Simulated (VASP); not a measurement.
# SrCuO3 (P4mm) in VASP: further runs

SrCuO3 is run at these levels: r2SCAN; tasks: single point.

All numbers are computed with VASP 6.6.1; they aren't measurements. Logs are shortened: lines on timing, memory, paths and dates and some standing lists are left out, and cuts for length are marked.

## Step 1: The cell of the first run

The structure is tetragonal, space group P4mm (No. 99). The conventional cell has a = 3.838 Å, b = 3.838 Å, c = 3.838 Å, α = 90.00°, β = 90.00°, γ = 90.00°. Within 3.6 Å of Sr (site symmetry 4mm) lie 12 O at 2.71 Å and 8 Cu at 3.21 to 3.44 Å. Cu (site symmetry 4mm) has 6 O at 1.72 to 2.12 Å within 2.3 Å. Within 2.6 Å of O (site symmetry 2mm) lie 2 Cu at 1.93 Å. Within 2.3 Å of O (site symmetry 4mm) lie 2 Cu at 1.72 to 2.12 Å.

## Step 2: Single point, r2SCAN

File POSCAR:

```
SrCuO3
1.0
    3.8384010000      0.0000000000      0.0000000000
    0.0000000000      3.8384010000      0.0000000000
    0.0000000000      0.0000000000      3.8384010000
Sr Cu O
1 1 3
Direct
    0.5000000000      0.5000000000      0.5000000000
    0.0000000000      0.0000000000     -0.0521050302
    0.5000000000      0.0000000000      0.0000000000
    0.0000000000      0.5000000000      0.0000000000
    0.0000000000      0.0000000000      0.5000000000
```

File INCAR.step1:

```
SYSTEM = SrCuO3
PREC = Accurate
ENCUT = 520
ISMEAR = -1
SIGMA = 0.02
LREAL = .False.
LASPH = .True.
NELM = 80
NBANDS = 28
GGA = PE
ALGO = Normal
EDIFF = 1E-4
LWAVE = .True.
LCHARG = .False.
```

File INCAR.step2:

```
SYSTEM = SrCuO3
PREC = Accurate
ENCUT = 520
EDIFF = 1E-6
ISMEAR = -1
SIGMA = 0.02
LREAL = .False.
LASPH = .True.
NELM = 80
ALGO = Normal
ISIF = 2
LWAVE = .False.
LCHARG = .False.
METAGGA = R2SCAN
LMIXTAU = .True.
NBANDS = 28
ISTART = 1
```

File KPOINTS:

```
Automatic mesh
0
Gamma
  4 4 4
  0 0 0
```

Potentials or basis: VASP PAW PBE potentials, release 64 (Sr_sv, Cu, O).

Command:

```bash
$ cat potpaw_PBE.64/Sr_sv/POTCAR potpaw_PBE.64/Cu/POTCAR potpaw_PBE.64/O/POTCAR > POTCAR
$ cp INCAR.step1 INCAR
$ mpirun -np 1 vasp_std > vasp.out
$ cp INCAR.step2 INCAR
$ mpirun -np 1 vasp_std > vasp.out
```

OUTCAR:

```text
SYSTEM = SrCuO3
   PREC = Accurate
   ENCUT = 520
   EDIFF = 1E-6
   ISMEAR = -1
   LREAL = .False.
   LASPH = .True.
   NELM = 80
   ISIF = 2
   METAGGA = R2SCAN
   ISTART = 1

 ion  position               nearest neighbor table
   1  0.500  0.500  0.500-   3 2.71   4 2.71   5 2.71   3 2.71   4 2.71   3 2.71   5 2.71   3 2.71
                             4 2.71   5 2.71   4 2.71   5 2.71   2 3.21   2 3.21   2 3.21   2 3.21
   2  0.000  0.000  0.948-   5 1.72   4 1.93   3 1.93   4 1.93   3 1.93   5 2.12   1 3.21   1 3.21
                             1 3.21   1 3.21   1 3.44   1 3.44   1 3.44   1 3.44
   3  0.500  0.000  0.000-   2 1.93   2 1.93   1 2.71   1 2.71   1 2.71   1 2.71
   4  0.000  0.500  0.000-   2 1.93   2 1.93   1 2.71   1 2.71   1 2.71   1 2.71
   5  0.000  0.000  0.500-   2 1.72   2 2.12   1 2.71   1 2.71   1 2.71   1 2.71

  LATTYP: Found a simple cubic cell.
 ALAT       =     3.8384010000

  Lattice vectors:

 A1 = (   3.8384010000,   0.0000000000,   0.0000000000)
 A2 = (   0.0000000000,   3.8384010000,   0.0000000000)
 A3 = (   0.0000000000,   0.0000000000,   3.8384010000)

Analysis of symmetry for initial positions (statically):
=====================================================================
 Subroutine PRICEL returns:
 Original cell was already a primitive cell.

 Routine SETGRP: Setting up the symmetry group for a
 simple cubic supercell.

 Subroutine GETGRP returns: Found  8 space group operations
 (whereof  8 operations were pure point group operations)
 out of a pool of 48 trial point group operations.

The static configuration has the point symmetry C_4v.

Analysis of symmetry for dynamics (positions and initial velocities):
=====================================================================
 Subroutine PRICEL returns:
 Original cell was already a primitive cell.

 Routine SETGRP: Setting up the symmetry group for a
 simple cubic supercell.

 Subroutine GETGRP returns: Found  8 space group operations
 (whereof  8 operations were pure point group operations)
 out of a pool of 48 trial point group operations.

The dynamic configuration has the point symmetry C_4v.

 Subroutine INISYM returns: Found  8 space group operations
 (whereof  8 operations are pure point group operations),
 and found     1 'primitive' translations

----------------------------------------------------------------------------------------

                                     Primitive cell

  volume of cell :      56.5524

  direct lattice vectors                    reciprocal lattice vectors
     3.838401000  0.000000000  0.000000000     0.260525151  0.000000000  0.000000000
     0.000000000  3.838401000  0.000000000     0.000000000  0.260525151  0.000000000
     0.000000000  0.000000000  3.838401000     0.000000000  0.000000000  0.260525151

  length of vectors
     3.838401000  3.838401000  3.838401000     0.260525151  0.260525151  0.260525151

  position of ions in fractional coordinates (direct lattice)
     0.500000000  0.500000000  0.500000000
     0.000000000  0.000000000  0.947894970
     0.500000000  0.000000000  0.000000000
     0.000000000  0.500000000  0.000000000
     0.000000000  0.000000000  0.500000000

  ion indices of the primitive-cell ions
   primitive index   ion index
                 1           1
                 2           2
                 3           3
                 4           4
                 5           5

----------------------------------------------------------------------------------------

 KPOINTS: Automatic mesh

Automatic generation of k-mesh.
 Grid dimensions read from file:
 generate k-points for:    4    4    4

 Generating k-lattice:

  Cartesian coordinates                     Fractional coordinates (reciprocal lattice)
     0.065131288  0.000000000  0.000000000     0.250000000  0.000000000  0.000000000
     0.000000000  0.065131288  0.000000000     0.000000000  0.250000000  0.000000000
     0.000000000  0.000000000  0.065131288     0.000000000  0.000000000  0.250000000

  Length of vectors
     0.065131288  0.065131288  0.065131288

  Shift w.r.t. Gamma in fractional coordinates (k-lattice)
     0.000000000  0.000000000  0.000000000

 Subroutine IBZKPT returns following result:
 ===========================================

 Found     18 irreducible k-points:

 Following reciprocal coordinates:
            Coordinates               Weight
  0.000000  0.000000  0.000000      1.000000
  0.250000  0.000000  0.000000      4.000000
  0.000000  0.000000  0.250000      2.000000
  0.500000  0.000000  0.000000      2.000000
  0.000000  0.000000  0.500000      1.000000
  0.250000  0.250000  0.000000      4.000000
[... 10 lines left out ...]
  0.250000  0.500000  0.500000      4.000000
  0.500000  0.500000  0.500000      1.000000
   k-points           NKPTS =     18   k-points in BZ     NKDIM =     18   number of bands    NBANDS=     28
   number of dos      NEDOS =    301   number of ions     NIONS =      5
   total plane-waves  NPLWV =  27000
   dimension x,y,z NGX =    30 NGY =   30 NGZ =   30
   dimension x,y,z NGXF=    60 NGYF=   60 NGZF=   60
   ions per type =               1   1   3
   NGX,Y,Z   is equivalent  to a cutoff of  12.99, 12.99, 12.99 a.u.
   NGXF,Y,Z  is equivalent  to a cutoff of  25.99, 25.99, 25.99 a.u.
 SYSTEM =  SrCuO3
   PREC   = accura    normal or accurate (medium, high low for compatibility)
   ISTART =      1    job   : 0-new  1-cont  2-samecut
   ICHARG =      0    charge: 1-file 2-atom 10-const
   ISPIN  =      1    spin polarized calculation?
   LNONCOLLINEAR =      F non collinear calculations
   LSORBIT =      F    spin-orbit coupling
   LASPH  =      T    aspherical Exc in radial PAW
   ENCUT  =  520.0 eV  38.22 Ry    6.18 a.u.   7.14  7.14  7.14*2*pi/ulx,y,z
   NELM   =     80;   NELMIN=  2; NELMDL=  0     # of ELM steps
   EDIFF  = 0.1E-05   stopping-criterion for ELM
   LREAL  =      F    real-space projection
   EDIFFG = 0.1E-04   stopping-criterion for IOM
   NSW    =      0    number of steps for IOM
   IBRION =     -1    ionic relax: 0-MD 1-quasi-New 2-CG
   NFREE  =      0    steps in history (QN), initial steepest desc. (CG)
   ISIF   =      2    stress and relaxation
   ISYM   =      2    0-nonsym 1-usesym 2-fastsym
   POTIM  = 0.5000    time-step for ionic-motion
   TEBEG  =    0.0;   TEEND  =   0.0 temperature during run
   PSTRESS=    0.0 pullay stress
   NELECT =      39.0000    total number of electrons
   NUPDOWN=      -1.0000    fix difference up-down
   EMIN   =  10.00;   EMAX   =-10.00  energy-range for DOS
   EFERMI =   0.00;   METHOD = LEGACY
   ISMEAR =    -1;   SIGMA  =   0.02  broadening in eV -4-tet -1-fermi 0-gaus
   EFERMI_NEDOS =   21; number of points for ismear=-14 and -15
   IALGO  =     38    algorithm
   IMIX   =      4    mixing-type and parameters
     AMIX     =   0.40;   BMIX     =  1.00
     AMIX_MAG =   1.60;   BMIX_MAG =  1.00
  volume/ion in A,a.u.               =      11.31        76.33
  Fermi-wavevector in a.u.,A,eV,Ry     =   1.446370  2.733243 28.463193  2.091986
  Thomas-Fermi vector in A             =   2.564446
   LORBIT       =      0    0 simple, 1 ext, 2 COOP (PROOUT), +10 PAW based schemes
   METAGGA = R2SCAN    functional components
   LHFCALC =     F    Hartree Fock is set to
   AEXX    =    0.0000 exact exchange contribution
   IVDW    =     0    specifies the selected vdW correction
   LEPSILON=     F    determine dielectric tensor
   LRPA    =     F    only Hartree local field effects (RPA)
 non-spin polarized calculation
  energy-cutoff  :      520.00
  volume of cell :       56.55
 maximum number of plane-waves:      1568
 NGX is ok and might be reduce to    30
   NGX = 15   NGY = 15   NGZ = 15

 number of electron      38.9999998 magnetization

 Free energy of the ion-electron system (eV)
  ---------------------------------------------------
  ext. energy  EPLUGINS =         0.00000000
  ---------------------------------------------------
  free energy    TOTEN  =       -51.31367411 eV

  energy without entropy =      -51.30869582  energy(sigma->0) =      -51.31118496

 E-fermi :   2.9101     XC(G=0): -12.0963

 val. band max:        2.9018458297   @ k =   0.5000   0.0000   0.0000
 cond. band min:       2.9224739769   @ k =   0.5000   0.5000   0.0000
 fundamental gap:      0.0206281472
 Fermi energy:         2.9101189389

 k-point     1 :       0.0000    0.0000    0.0000
  band No.  band energies     occupation
      1     -30.2906      2.00000
      2     -16.1285      2.00000
      3     -14.5884      2.00000
      4     -14.3990      2.00000
      5     -11.6868      2.00000
      6     -11.6868      2.00000
[... 20 lines left out ...]
     27      12.1550      0.00000
     28      13.3155      0.00000

 k-point     2 :       0.2500    0.0000    0.0000
  band No.  band energies     occupation
      1     -30.2750      2.00000
      2     -16.1002      2.00000
      3     -14.6699      2.00000
      4     -14.4991      2.00000
      5     -11.6503      2.00000
      6     -11.6375      2.00000
[... 20 lines left out ...]
     27      12.9645      0.00000
     28      14.3939      0.00000

 k-point     3 :       0.0000    0.0000    0.2500
  band No.  band energies     occupation
      1     -30.2752      2.00000
      2     -16.0499      2.00000
      3     -14.8394      2.00000
      4     -14.3780      2.00000
      5     -11.6510      2.00000
      6     -11.6510      2.00000
[... 20 lines left out ...]
     27      12.9671      0.00000
     28      14.3060      0.00000

 k-point     4 :       0.5000    0.0000    0.0000
  band No.  band energies     occupation
      1     -30.2594      2.00000
      2     -16.0983      2.00000
      3     -14.7787      2.00000
      4     -14.4988      2.00000
      5     -11.6132      2.00000
      6     -11.6004      2.00000
[... 392 lines left out ...]
     27      16.1790      0.00000
     28      17.9459      0.00000

 k-point    17 :       0.2500    0.5000    0.5000
  band No.  band energies     occupation
      1     -30.2219      2.00000
      2     -15.1571      2.00000
      3     -14.9149      2.00000
      4     -14.8874      2.00000
      5     -11.7710      2.00000
      6     -11.7248      2.00000
[... 20 lines left out ...]
     27      16.1689      0.00000
     28      17.5312      0.00000

 k-point    18 :       0.5000    0.5000    0.5000
  band No.  band energies     occupation
      1     -30.2104      2.00000
      2     -15.0021      2.00000
      3     -14.7478      2.00000
      4     -14.7478      2.00000
      5     -11.9813      2.00000
      6     -11.9813      2.00000
[... 20 lines left out ...]
     27      15.5198      0.00000
     28      18.4058      0.00000

------------------------ aborting loop because EDIFF is reached ----------------------------------------

  FORCE on cell =-STRESS in cart. coord.  units (eV):
  Direction    XX          YY          ZZ          XY          YZ          ZX
  --------------------------------------------------------------------------------------
  -------------------------------------------------------------------------------------
  Total       -0.3027133     -0.3027133      3.3297091      0.0000000      0.0000000      0.0000000
  in kB       -8.5761242     -8.5761242     94.3334760      0.0000000      0.0000000      0.0000000
  external PRESSURE =      25.7270759 kB  Pullay stress =       0.0000000 kB

 VOLUME and BASIS-vectors are now :
 -----------------------------------------------------------------------------
  energy-cutoff  :      520.00
  volume of cell :       56.55
      direct lattice vectors                 reciprocal lattice vectors
     3.838401000  0.000000000  0.000000000     0.260525151  0.000000000  0.000000000
     0.000000000  3.838401000  0.000000000     0.000000000  0.260525151  0.000000000
     0.000000000  0.000000000  3.838401000     0.000000000  0.000000000  0.260525151

 POSITION                                       TOTAL-FORCE (eV/Angst)
 -----------------------------------------------------------------------------------
      1.91920      1.91920      1.91920         0.000000     -0.000000     -0.418011
      0.00000      0.00000      3.63840         0.000000     -0.000000      3.624305
      1.91920      0.00000      0.00000        -0.000000     -0.000000     -0.195713
      0.00000      1.91920      0.00000         0.000000      0.000000     -0.195713
      0.00000      0.00000      1.91920         0.000000     -0.000000     -2.814868
 -----------------------------------------------------------------------------------
    total drift:                               -0.000000     -0.000000      0.029958

  FREE ENERGIE OF THE ION-ELECTRON SYSTEM (eV)
  ---------------------------------------------------
  free  energy   TOTEN  =       -51.3136741088 eV

  energy  without entropy=      -51.3086958175  energy(sigma->0) =      -51.31118496
```

It used 250 s of CPU time on 1 thread of AMD EPYC 7R13 Processor (Zen 3), on a shared host.

Results:

```
Free energy   : -51.3137 eV
Pressure      : 2.6 GPa
Largest force : 3.624 eV/Å
```

Forces on the atoms (eV/Å):
```
Sr   0.000  0.000 -0.418
Cu   0.000  0.000  3.624
O    0.000  0.000 -0.196
O    0.000  0.000 -0.196
O    0.000  0.000 -2.815
```

Levels at points of the mesh, in eV from the Fermi level:
```csv
k point,band 16,band 17,band 18,band 19,band 20,band 21,band 22,band 23,band 24,band 25
"(0.00, 0.00, 0.00)",-1.00,-1.00,-0.92,-0.21,-0.21,0.04,6.57,6.61,7.57,9.23
"(0.50, 0.00, 0.00)",-1.83,-0.65,-0.61,-0.59,-0.51,-0.01,8.51,8.85,9.55,10.88
"(0.00, 0.00, 0.50)",-1.57,-0.94,-0.94,-0.42,-0.42,0.24,8.50,8.82,9.53,10.96
"(0.50, 0.50, 0.00)",-1.61,-1.32,-0.89,-0.89,0.01,2.26,9.30,9.51,10.92,10.92
"(0.00, 0.50, 0.50)",-1.43,-0.96,-0.94,-0.80,-0.06,2.30,9.35,9.47,10.89,10.94
"(0.50, 0.50, 0.50)",-1.09,0.03,0.03,0.10,2.26,2.30,8.28,8.28,8.32,11.14
```

Caveat: the k points lie up to 0.41 Å⁻¹ apart; the PAW data sets were made with another functional, which shifts forces and pressure a little; an odd number of electrons without spin polarisation forces a metal; a magnetic or distorted state may lie lower; semilocal functionals often make such compounds metallic where correlation or magnetic order opens a gap, which also shifts bond lengths. With open d or f shells a metallic result of r2SCAN can be an artefact of self-interaction; +U or a hybrid may open a gap.

## Step 3: Single point, r2SCAN

POSCAR, as its differences from that of step 2:

```diff
@@ -9,3 +9,3 @@
     0.5000000000      0.5000000000      0.5000000000
-    0.0000000000      0.0000000000     -0.0521050302
+    0.0000000000      0.0000000000      0.0521050302
     0.5000000000      0.0000000000      0.0000000000
```

File INCAR.step1:

```
ALGO = Normal
EDIFF = 1E-4
ENCUT = 520
GGA = PE
ISMEAR = -1
LASPH = T
LCHARG = F
LREAL = F
LWAVE = T
NBANDS = 28
NELM = 60
PREC = Accurate
SIGMA = 0.02
```

File INCAR.step2:

```
ALGO = Normal
EDIFF = 1E-6
ENCUT = 520
ISIF = 2
ISMEAR = -1
ISTART = 1
LASPH = T
LCHARG = F
LMIXTAU = T
LREAL = F
LWAVE = F
METAGGA = R2SCAN
NBANDS = 28
NELM = 60
PREC = Accurate
SIGMA = 0.02
```

File KPOINTS:

```
k-points
0
Gamma
  4 4 4
```

Potentials or basis: VASP PAW PBE potentials, release 64 (Sr_sv, Cu, O).

Command:

```bash
$ cat potpaw_PBE.64/Sr_sv/POTCAR potpaw_PBE.64/Cu/POTCAR potpaw_PBE.64/O/POTCAR > POTCAR
$ cp INCAR.step1 INCAR
$ mpirun -np 1 vasp_std > vasp.out
$ cp INCAR.step2 INCAR
$ mpirun -np 1 vasp_std > vasp.out
```

OUTCAR:

```text
EDIFF = 1E-6
   ENCUT = 520
   ISIF = 2
   ISMEAR = -1
   ISTART = 1
   LASPH = T
   LREAL = F
   METAGGA = R2SCAN
   NELM = 60
   PREC = Accurate

 ion  position               nearest neighbor table
   1  0.500  0.500  0.500-   3 2.71   4 2.71   5 2.71   3 2.71   4 2.71   3 2.71   5 2.71   3 2.71
                             4 2.71   5 2.71   4 2.71   5 2.71   2 3.21   2 3.21   2 3.21   2 3.21
   2  0.000  0.000  0.052-   5 1.72   4 1.93   3 1.93   4 1.93   3 1.93   5 2.12   1 3.21   1 3.21
[... 757 lines left out ...]
  -------------------------------------------------------------------------------------
  Total       -0.2972956     -0.2972956      3.3343881      0.0000000     -0.0000000      0.0000000
  in kB       -8.4226348     -8.4226348     94.4660374      0.0000000     -0.0000000      0.0000000
  external PRESSURE =      25.8735892 kB  Pullay stress =       0.0000000 kB

 VOLUME and BASIS-vectors are now :
 -----------------------------------------------------------------------------
  energy-cutoff  :      520.00
  volume of cell :       56.55
      direct lattice vectors                 reciprocal lattice vectors
     3.838401000  0.000000000  0.000000000     0.260525151  0.000000000  0.000000000
     0.000000000  3.838401000  0.000000000     0.000000000  0.260525151  0.000000000
     0.000000000  0.000000000  3.838401000     0.000000000  0.000000000  0.260525151

 POSITION                                       TOTAL-FORCE (eV/Angst)
 -----------------------------------------------------------------------------------
      1.91920      1.91920      1.91920        -0.000000      0.000000      0.417920
      0.00000      0.00000      0.20000        -0.000000     -0.000000     -3.623929
      1.91920      0.00000      0.00000         0.000000     -0.000000      0.195653
      0.00000      1.91920      0.00000        -0.000000     -0.000000      0.195653
      0.00000      0.00000      1.91920        -0.000000     -0.000000      2.814703
 -----------------------------------------------------------------------------------
    total drift:                               -0.000000     -0.000000     -0.029464

  FREE ENERGIE OF THE ION-ELECTRON SYSTEM (eV)
  ---------------------------------------------------
  free  energy   TOTEN  =       -51.3136741620 eV

  energy  without entropy=      -51.3086959199  energy(sigma->0) =      -51.31118504
```

It used 170 s of CPU time on 1 thread of AMD EPYC 7R13 Processor (Zen 3) (shared host).

What came out:

```
Free energy   : -51.3137 eV
Pressure      : 2.6 GPa
Largest force : 3.624 eV/Å
```

Forces in eV/Å, atoms in the order of the input:
```
Sr   0.000  0.000  0.418
Cu   0.000  0.000 -3.624
O    0.000  0.000  0.196
O    0.000  0.000  0.196
O    0.000  0.000  2.815
```

Caveat: the k points lie up to 0.41 Å⁻¹ apart; the PAW data sets were made with another functional, which shifts forces and pressure a little; an odd number of electrons without spin polarisation forces a metal; a magnetic or distorted state may lie lower; semilocal functionals often make such compounds metallic where correlation or magnetic order opens a gap, which also shifts bond lengths.
